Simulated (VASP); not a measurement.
Wanted: the native input for a VASP 6.6.1 run.

- Task: single point
- Functional: PBE
- Potentials or basis: VASP PAW PBE potentials, release 64 (Si, La, Ru_pv)
- Cutoff: 520 eV
- k mesh: 2 × 2 × 2
- Occupations: fermi-dirac, width 0.1 eV
- Spin: no spin polarisation
- Dipole correction: no
- Further INCAR settings: ALGO = Fast; EDIFF = 1e-07; NBANDS = 67

The structure of La4Si3Ru4 (a cell with a defect) lies in POSCAR:

```
La4Si3Ru4
1.0
   -4.2795072500     -4.2795072500      0.0000000000
   -4.2795072500      4.2795072500      0.0000000000
    0.0000000000      0.0000000000     -7.1931494400
Si La Ru
3 4 4
Direct
    0.7621860554      0.9841770335      0.8252401107
    0.2638828921      0.4869454889      0.8245322149
    0.5835496014      0.6711982437      0.3039984722
    0.7226588412      0.1338580511      0.2738275433
    0.1228834815      0.5244701361      0.2741023882
    0.7586636873      0.4905669338      0.7017334315
    0.2711313902      0.9771428124      0.6799711977
    0.0291484493      0.2191005168      0.9903633310
    0.5193613704      0.7293182527      0.9854264115
    0.0246093753      0.7420546489      0.9861922791
    0.5053750639      0.2230184912      0.9846121645
```

The input as run:

INCAR

```
SYSTEM = La4Si3Ru4
PREC = Accurate
ENCUT = 520
EDIFF = 1E-7
ISMEAR = -1
SIGMA = 0.1
LREAL = .FALSE.
LASPH = .TRUE.
NELM = 100
ALGO = Fast
ISIF = 2
LWAVE = .FALSE.
LCHARG = .FALSE.
GGA = PE
NBANDS = 67
```

KPOINTS

```
regular mesh
0
G
  2 2 2
  0 0 0
```

Potentials or basis: VASP PAW PBE potentials, release 64 (Si, La, Ru_pv).

Launch:

```console
$ cat potpaw_PBE.64/Si/POTCAR potpaw_PBE.64/La/POTCAR potpaw_PBE.64/Ru_pv/POTCAR > POTCAR
$ mpirun -np 1 vasp_std > vasp.out
```

It gave:

* Pressure: -1.1 GPa
* Largest force: 1.133 eV/Å
* Band gap on the k mesh: none (metal or under the smearing width)

Caveat: the k mesh is coarse (spacing up to 0.52 Å⁻¹), so the values aren't converged.

Wall time 27 min on 1 thread of Intel(R) Xeon(R) Platinum 8259CL CPU @ 2.50GHz (Skylake/Cascade Lake), with other jobs on the host, peak memory 0.43 GiB.
